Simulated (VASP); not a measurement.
# SrLiAlSb2 (P3m1) in VASP: a series of runs

SrLiAlSb2 is run at these levels: r2SCAN; tasks: single point.

Program: VASP 6.6.1. These are calculated values, not measurements. Logs are shortened: lines on timing, memory, paths and dates and some standing lists are left out, and cuts for length are marked.

## 1. The cell of the first run

Symmetry: P3m1, No. 156, trigonal system. Conventional cell: a = 4.600 Å, b = 4.600 Å, c = 7.831 Å, α = 90.00°, β = 90.00°, γ = 120.00°. Within 3.6 Å of Li (site symmetry 3m) lie 4 Sb at 2.77 to 2.90 Å and 3 Al at 3.24 Å. Sr (site symmetry 3m) has 6 Sb at 3.26 to 3.49 Å and 3 Li at 3.76 Å and 3 Al at 4.25 Å within 4.3 Å. Within 3.5 Å of Al (site symmetry 3m) lie 4 Sb at 2.63 to 2.85 Å and 3 Li at 3.24 Å. Sb (site symmetry 3m) has 1 Al at 2.63 Å and 3 Li at 2.77 Å and 3 Sr at 3.26 Å within 3.5 Å. Within 3.8 Å of Sb (site symmetry 3m) lie 3 Al at 2.85 Å and 1 Li at 2.90 Å and 3 Sr at 3.49 Å.

## 2. Single point, r2SCAN

File POSCAR:

```
SrLiAlSb2
1.0
    4.6002060000      0.0000000000      0.0000000000
   -2.3001030000      3.9838950000      0.0000000000
    0.0000000000      0.0000000000      7.8312780000
Li Sr Al Sb
1 1 1 2
Direct
    0.6666666667      0.3333333333      0.3666610000
    0.3333333333      0.6666666667      0.0262290000
    0.0000000000      0.0000000000      0.6033170000
    0.0000000000      0.0000000000      0.2669130000
    0.6666666667      0.3333333333      0.7368800000
```

File INCAR.step1:

```
SYSTEM = SrLiAlSb2
PREC = Accurate
ENCUT = 520
ISMEAR = -1
SIGMA = 0.02
LREAL = .False.
LASPH = .True.
NELM = 100
NBANDS = 21
GGA = PE
ALGO = Normal
EDIFF = 1E-4
LWAVE = .True.
LCHARG = .False.
```

File INCAR.step2:

```
SYSTEM = SrLiAlSb2
PREC = Accurate
ENCUT = 520
EDIFF = 1E-7
ISMEAR = -1
SIGMA = 0.02
LREAL = .False.
LASPH = .True.
NELM = 100
ALGO = Normal
ISIF = 2
LWAVE = .False.
LCHARG = .False.
METAGGA = R2SCAN
LMIXTAU = .True.
NBANDS = 21
ISTART = 1
```

File KPOINTS:

```
regular mesh
0
Gamma
  6 6 4
  0 0 0
```

Potentials or basis: VASP PAW PBE potentials, release 64 (Li_sv, Sr_sv, Al, Sb).

Started as:

```bash
$ cat potpaw_PBE.64/Li_sv/POTCAR potpaw_PBE.64/Sr_sv/POTCAR potpaw_PBE.64/Al/POTCAR potpaw_PBE.64/Sb/POTCAR > POTCAR
$ cp INCAR.step1 INCAR
$ mpirun -np 1 vasp_std > vasp.out
$ cp INCAR.step2 INCAR
$ mpirun -np 1 vasp_std > vasp.out
```

OUTCAR:

```text
SYSTEM = SrLiAlSb2
   PREC = Accurate
   ENCUT = 520
   EDIFF = 1E-7
   ISMEAR = -1
   LREAL = .False.
   LASPH = .True.
   NELM = 100
   ISIF = 2
   METAGGA = R2SCAN
   ISTART = 1

 ion  position               nearest neighbor table
   1  0.667  0.333  0.367-   4 2.77   4 2.77   4 2.77   5 2.90   2 3.76   2 3.76   2 3.76
   2  0.333  0.667  0.026-   4 3.26   4 3.26   4 3.26   5 3.49   5 3.49   5 3.49   1 3.76   1 3.76
                             1 3.76   3 4.25   3 4.25   3 4.25
   3  0.000  0.000  0.603-   4 2.63   5 2.85   5 2.85   5 2.85   2 4.25   2 4.25   2 4.25
   4  0.000  0.000  0.267-   3 2.63   1 2.77   1 2.77   1 2.77   2 3.26   2 3.26   2 3.26
   5  0.667  0.333  0.737-   3 2.85   3 2.85   3 2.85   1 2.90   2 3.49   2 3.49   2 3.49

  LATTYP: Found a hexagonal cell.
 ALAT       =     4.6002060000
 C/A-ratio  =     1.7023755023

  Lattice vectors:

 A1 = (   4.6002060000,   0.0000000000,   0.0000000000)
 A2 = (  -2.3001030000,   3.9838950000,   0.0000000000)
 A3 = (   0.0000000000,   0.0000000000,   7.8312780000)

Analysis of symmetry for initial positions (statically):
=====================================================================
 Subroutine PRICEL returns:
 Original cell was already a primitive cell.

 Routine SETGRP: Setting up the symmetry group for a
 hexagonal supercell.

 Subroutine GETGRP returns: Found  6 space group operations
 (whereof  6 operations were pure point group operations)
 out of a pool of 24 trial point group operations.

The static configuration has the point symmetry C_3v.

Analysis of symmetry for dynamics (positions and initial velocities):
=====================================================================
 Subroutine PRICEL returns:
 Original cell was already a primitive cell.

 Routine SETGRP: Setting up the symmetry group for a
 hexagonal supercell.

 Subroutine GETGRP returns: Found  6 space group operations
 (whereof  6 operations were pure point group operations)
 out of a pool of 24 trial point group operations.

The dynamic configuration has the point symmetry C_3v.

 Subroutine INISYM returns: Found  6 space group operations
 (whereof  6 operations are pure point group operations),
 and found     1 'primitive' translations

----------------------------------------------------------------------------------------

                                     Primitive cell

  volume of cell :     143.5218

  direct lattice vectors                    reciprocal lattice vectors
[... 94 lines left out ...]
   EDIFFG = 0.1E-05   stopping-criterion for IOM
   NSW    =      0    number of steps for IOM
   IBRION =     -1    ionic relax: 0-MD 1-quasi-New 2-CG
   NFREE  =      0    steps in history (QN), initial steepest desc. (CG)
   ISIF   =      2    stress and relaxation
   ISYM   =      2    0-nonsym 1-usesym 2-fastsym
   POTIM  = 0.5000    time-step for ionic-motion
   TEBEG  =    0.0;   TEEND  =   0.0 temperature during run
   PSTRESS=    0.0 pullay stress
   NELECT =      26.0000    total number of electrons
   NUPDOWN=      -1.0000    fix difference up-down
   EMIN   =  10.00;   EMAX   =-10.00  energy-range for DOS
   EFERMI =   0.00;   METHOD = LEGACY
   ISMEAR =    -1;   SIGMA  =   0.02  broadening in eV -4-tet -1-fermi 0-gaus
   EFERMI_NEDOS =   21; number of points for ismear=-14 and -15
   IALGO  =     38    algorithm
   IMIX   =      4    mixing-type and parameters
     AMIX     =   0.40;   BMIX     =  1.00
     AMIX_MAG =   1.60;   BMIX_MAG =  1.00
  volume/ion in A,a.u.               =      28.70       193.71
  Fermi-wavevector in a.u.,A,eV,Ry     =   0.926318  1.750487 11.674679  0.858065
  Thomas-Fermi vector in A             =   2.052267
   LORBIT       =      0    0 simple, 1 ext, 2 COOP (PROOUT), +10 PAW based schemes
   METAGGA = R2SCAN    functional components
   LHFCALC =     F    Hartree Fock is set to
   AEXX    =    0.0000 exact exchange contribution
   IVDW    =     0    specifies the selected vdW correction
   LEPSILON=     F    determine dielectric tensor
   LRPA    =     F    only Hartree local field effects (RPA)
 non-spin polarized calculation
  energy-cutoff  :      520.00
  volume of cell :      143.52
 maximum number of plane-waves:      3905
 NGX is ok and might be reduce to    36
   NGX = 17   NGY = 17   NGZ = 29

 number of electron      25.9999985 magnetization

 Free energy of the ion-electron system (eV)
  ---------------------------------------------------
  ext. energy  EPLUGINS =         0.00000000
  ---------------------------------------------------
  free energy    TOTEN  =       -79.41775261 eV

  energy without entropy =      -79.41755024  energy(sigma->0) =      -79.41765142

 E-fermi :   4.2273     XC(G=0):  -9.0119

 val. band max:        4.1686526275   @ k =   0.0000   0.0000   0.0000
 cond. band min:       4.2709490165   @ k =   0.0000   0.0000   0.0000
 fundamental gap:      0.1022963890
 Fermi energy:         4.2272782471

 k-point     1 :       0.0000    0.0000    0.0000
  band No.  band energies     occupation
      1     -43.3224      2.00000
      2     -32.8484      2.00000
      3     -14.2844      2.00000
      4     -14.2278      2.00000
      5     -14.2278      2.00000
      6      -6.5619      2.00000
[... 565 lines left out ...]
     20       9.1946      0.00000
     21       9.8549      0.00000

------------------------ aborting loop because EDIFF is reached ----------------------------------------

  FORCE on cell =-STRESS in cart. coord.  units (eV):
  Direction    XX          YY          ZZ          XY          YZ          ZX
  --------------------------------------------------------------------------------------
  -------------------------------------------------------------------------------------
  Total       -0.6883036     -0.6883035     -0.7054526      0.0000000      0.0000000      0.0000000
  in kB       -7.6837428     -7.6837418     -7.8751828      0.0000000      0.0000000      0.0000000
  external PRESSURE =      -7.7475558 kB  Pullay stress =       0.0000000 kB

 VOLUME and BASIS-vectors are now :
 -----------------------------------------------------------------------------
  energy-cutoff  :      520.00
  volume of cell :      143.52
      direct lattice vectors                 reciprocal lattice vectors
     4.600206000  0.000000000  0.000000000     0.217381569  0.125505316  0.000000000
    -2.300103000  3.983895000  0.000000000     0.000000000  0.251010632  0.000000000
     0.000000000  0.000000000  7.831278000     0.000000000  0.000000000  0.127693079

 POSITION                                       TOTAL-FORCE (eV/Angst)
 -----------------------------------------------------------------------------------
      2.30010      1.32796      2.87142         0.000000     -0.000000     -0.048261
     -0.00000      2.65593      0.20541        -0.000000      0.000000      0.053142
      0.00000      0.00000      4.72474        -0.000000     -0.000000     -0.128852
      0.00000      0.00000      2.09027        -0.000000     -0.000000      0.173844
      2.30010      1.32796      5.77071        -0.000000      0.000000     -0.049873
 -----------------------------------------------------------------------------------
    total drift:                                0.000001     -0.000001     -0.042699

  FREE ENERGIE OF THE ION-ELECTRON SYSTEM (eV)
  ---------------------------------------------------
  free  energy   TOTEN  =       -79.4177526110 eV

  energy  without entropy=      -79.4175502386  energy(sigma->0) =      -79.41765142
```

OSZICAR.step1:

```text
N       E                     dE             d eps       ncg     rms          rms(c)
DAV:   1     0.136556478574E+03    0.13656E+03   -0.10474E+04  1008   0.106E+03
DAV:   2    -0.442560007442E+01   -0.14098E+03   -0.13685E+03  1184   0.233E+02
DAV:   3    -0.179032851755E+02   -0.13478E+02   -0.13402E+02  1629   0.558E+01
DAV:   4    -0.191351826681E+02   -0.12319E+01   -0.12253E+01  1587   0.150E+01
DAV:   5    -0.192241360793E+02   -0.88953E-01   -0.88945E-01  1484   0.325E+00    0.156E+01
DAV:   6    -0.187480650415E+02    0.47607E+00   -0.62563E-01  1255   0.403E+00    0.916E+00
DAV:   7    -0.186412014399E+02    0.10686E+00   -0.11443E+00  1310   0.476E+00    0.115E+00
DAV:   8    -0.186373331421E+02    0.38683E-02   -0.16857E-01  1239   0.175E+00    0.115E+00
DAV:   9    -0.186399973292E+02   -0.26642E-02   -0.76757E-03  1352   0.448E-01    0.567E-01
DAV:  10    -0.186367369861E+02    0.32603E-02   -0.26562E-02  1168   0.558E-01    0.724E-01
DAV:  11    -0.186366655686E+02    0.71418E-04   -0.19393E-03  1262   0.201E-01    0.379E-01
DAV:  12    -0.186365742745E+02    0.91294E-04   -0.75873E-05   815   0.435E-02
   1 F= -.18636574E+02 E0= -.18636364E+02  d E =-.419790E-03
```

It took 5.9 min on 1 thread of Oxide Virtual Turin-like, shared host; peak memory 0.32 GiB.

What came out:

```yaml
Free_energy: -79.4178 eV
Largest_force: 0.174 eV/Å
Band_gap_on_the_k_mesh: 0.10 eV
```

Forces on the atoms (eV/Å):
```
Li   0.000  0.000 -0.048
Sr   0.000  0.000  0.053
Al   0.000  0.000 -0.129
Sb   0.000  0.000  0.174
Sb   0.000  0.000 -0.050
```

Levels at points of the mesh, in eV from the valence-band top:
```
           k point  band 11  band 12  band 13  band 14  band 15  band 16
(0.00, 0.00, 0.00)    -0.60     0.00     0.00     0.10     2.02     2.22
(0.50, 0.00, 0.00)    -2.49    -2.17    -0.92     0.55     2.27     3.18
(0.00, 0.00, 0.50)    -1.49    -0.42    -0.42     0.41     2.41     2.41
(0.50, 0.00, 0.50)    -2.47    -1.34    -0.74     0.73     1.27     1.97
```

Caveat: the cutoff is under 1.25 times the usual one of these potentials, so pressure, stress and relaxed cells hold a basis-set (Pulay) error; semilocal functionals underestimate gaps, and a narrow one can read as zero; the PAW data sets were made with another functional, which shifts forces and pressure a little; spin-orbit coupling is left out, which moves the levels of the heavy elements.

## 3. Single point, r2SCAN

This run uses another cell than the first one, of 29.13 Å³/atom.

Changes to POSCAR since step 2:

```diff
@@ -4,3 +4,3 @@
    -2.3001030000      3.9838950000      0.0000000000
-    0.0000000000      0.0000000000      7.8312780000
+    0.0000000000      0.0000000000      7.9487471700
 Li Sr Al Sb
```

File INCAR.step1:

```
SYSTEM = SrLiAlSb2
PREC = Accurate
ENCUT = 520
ISMEAR = -1
SIGMA = 0.02
LREAL = .FALSE.
LASPH = .TRUE.
NELM = 100
NBANDS = 21
GGA = PE
ALGO = Normal
EDIFF = 1E-4
LWAVE = .TRUE.
LCHARG = .FALSE.
```

File INCAR.step2:

```
SYSTEM = SrLiAlSb2
PREC = Accurate
ENCUT = 520
EDIFF = 1E-7
ISMEAR = -1
SIGMA = 0.02
LREAL = .FALSE.
LASPH = .TRUE.
NELM = 100
ALGO = Normal
ISIF = 2
LWAVE = .FALSE.
LCHARG = .FALSE.
METAGGA = R2SCAN
LMIXTAU = .TRUE.
NBANDS = 21
ISTART = 1
```

File KPOINTS:

```
regular mesh
0
G
  6 6 4
  0 0 0
```

Potentials or basis: VASP PAW PBE potentials, release 64 (Li_sv, Sr_sv, Al, Sb).

Started as:

```bash
$ cat potpaw_PBE.64/Li_sv/POTCAR potpaw_PBE.64/Sr_sv/POTCAR potpaw_PBE.64/Al/POTCAR potpaw_PBE.64/Sb/POTCAR > POTCAR
$ cp INCAR.step1 INCAR
$ mpirun -np 1 vasp_std > vasp.out
$ cp INCAR.step2 INCAR
$ mpirun -np 1 vasp_std > vasp.out
```

It took 4.9 min on 1 thread of Oxide Virtual Turin-like, shared host; peak memory 0.32 GiB.

It converged, with:

```
Free energy            : -79.3976 eV
Largest force          : 0.302 eV/Å
Band gap on the k mesh : 0.06 eV
```

Forces on the atoms (eV/Å):
```
Li   0.000  0.000 -0.024
Sr   0.000  0.000  0.117
Al   0.000  0.000 -0.262
Sb   0.000  0.000  0.302
Sb   0.000  0.000 -0.133
```

Levels at points of the mesh, in eV from the valence-band top:
| k point | band 11 | band 12 | band 13 | band 14 | band 15 | band 16 |
| --- | --- | --- | --- | --- | --- | --- |
| (0.00, 0.00, 0.00) | -0.68 | 0.00 | 0.00 | 0.06 | 1.87 | 2.21 |
| (0.50, 0.00, 0.00) | -2.51 | -2.20 | -0.91 | 0.55 | 2.13 | 3.07 |
| (0.00, 0.00, 0.50) | -1.48 | -0.39 | -0.39 | 0.40 | 2.41 | 2.41 |
| (0.50, 0.00, 0.50) | -2.50 | -1.40 | -0.74 | 0.68 | 1.19 | 1.89 |

Caveat: the cutoff is under 1.25 times the usual one of these potentials, so pressure, stress and relaxed cells hold a basis-set (Pulay) error; semilocal functionals underestimate gaps, and a narrow one can read as zero; the PAW data sets were made with another functional, which shifts forces and pressure a little; spin-orbit coupling is left out, which moves the levels of the heavy elements. A k mesh can miss the band edges.

## 4. Single point, r2SCAN

This run uses another cell than the first one, of 29.57 Å³/atom.

Changes to POSCAR since step 3:

```diff
@@ -4,3 +4,3 @@
    -2.3001030000      3.9838950000      0.0000000000
-    0.0000000000      0.0000000000      7.9487471700
+    0.0000000000      0.0000000000      8.0662163400
 Li Sr Al Sb
```

File INCAR.step1:

```
SYSTEM = SrLiAlSb2
ALGO = Normal
EDIFF = 1E-4
ENCUT = 520
GGA = PE
ISMEAR = -1
LASPH = .TRUE.
LCHARG = .FALSE.
LREAL = .FALSE.
LWAVE = .TRUE.
NBANDS = 21
NELM = 100
PREC = Accurate
SIGMA = 0.02
```

File INCAR.step2:

```
SYSTEM = SrLiAlSb2
ALGO = Normal
EDIFF = 1E-6
ENCUT = 520
ISIF = 2
ISMEAR = -1
ISTART = 1
LASPH = .TRUE.
LCHARG = .FALSE.
LMIXTAU = .TRUE.
LREAL = .FALSE.
LWAVE = .FALSE.
METAGGA = R2SCAN
NBANDS = 21
NELM = 100
PREC = Accurate
SIGMA = 0.02
```

File KPOINTS:

```
k-points
0
G
  6 6 4
  0 0 0
```

Started as:

```bash
$ cat potpaw_PBE.64/Li_sv/POTCAR potpaw_PBE.64/Sr_sv/POTCAR potpaw_PBE.64/Al/POTCAR potpaw_PBE.64/Sb/POTCAR > POTCAR
$ cp INCAR.step1 INCAR
$ mpirun -np 1 vasp_std > vasp.out
$ cp INCAR.step2 INCAR
$ mpirun -np 1 vasp_std > vasp.out
```

Run time: 4.3 min. Hardware: 1 thread of Oxide Virtual Turin-like, shared host; peak memory 0.32 GiB.

The run converged. Its results:

* Free energy: -79.3595 eV
* Largest force: 0.401 eV/Å
* Band gap on the k mesh: 0.02 eV

Forces in eV/Å, atoms in the order of the input:
```
Li   0.000  0.000 -0.012
Sr   0.000  0.000  0.178
Al   0.000  0.000 -0.356
Sb   0.000  0.000  0.401
Sb   0.000  0.000 -0.212
```

Levels at points of the mesh, in eV from the valence-band top:
```csv
k point,band 10,band 11,band 12,band 13,band 14,band 15,band 16,band 17
"(0.00, 0.00, 0.00)",-1.60,-0.77,0.00,0.00,0.02,1.74,2.20,2.20
"(0.50, 0.00, 0.00)",-2.52,-2.51,-2.23,-0.90,0.54,1.99,2.95,3.81
"(0.00, 0.00, 0.50)",-1.47,-1.47,-0.36,-0.36,0.39,2.42,2.42,2.97
"(0.50, 0.00, 0.50)",-2.56,-2.53,-1.45,-0.74,0.63,1.12,1.81,3.12
```

Caveat: the cutoff is under 1.25 times the usual one of these potentials, so pressure, stress and relaxed cells hold a basis-set (Pulay) error; semilocal functionals underestimate gaps, and a narrow one can read as zero; the PAW data sets were made with another functional, which shifts forces and pressure a little; spin-orbit coupling is left out, which moves the levels of the heavy elements.

## 5. Overview

| cell | gap on the mesh (eV) | largest force (eV/Å) |
| --- | --- | --- |
| a = 4.600, b = 4.600, c = 7.831 Å, angles 90.0, 90.0, 120.0°, 5 atoms | 0.10 | 0.17 |
| a = 4.600, b = 4.600, c = 7.949 Å, angles 90.0, 90.0, 120.0°, 5 atoms | 0.06 | 0.30 |
| a = 4.600, b = 4.600, c = 8.066 Å, angles 90.0, 90.0, 120.0°, 5 atoms | 0.02 | 0.40 |

Alike in all rows: task single point; level r2SCAN; potentials or basis VASP PAW PBE potentials, release 64 (Li_sv, Sr_sv, Al, Sb); no spin polarisation; k mesh 6 × 6 × 4; cutoff (eV) 520; smearing fermi-dirac 0.02 eV.

Caveats: the cutoff is under 1.25 times the usual one of these potentials, so pressure, stress and relaxed cells hold a basis-set (Pulay) error; semilocal functionals underestimate gaps, and a narrow one can read as zero; the PAW data sets were made with another functional, which shifts forces and pressure a little; spin-orbit coupling is left out, which moves the levels of the heavy elements.

Absolute energies hang on the potentials; compare differences alone.
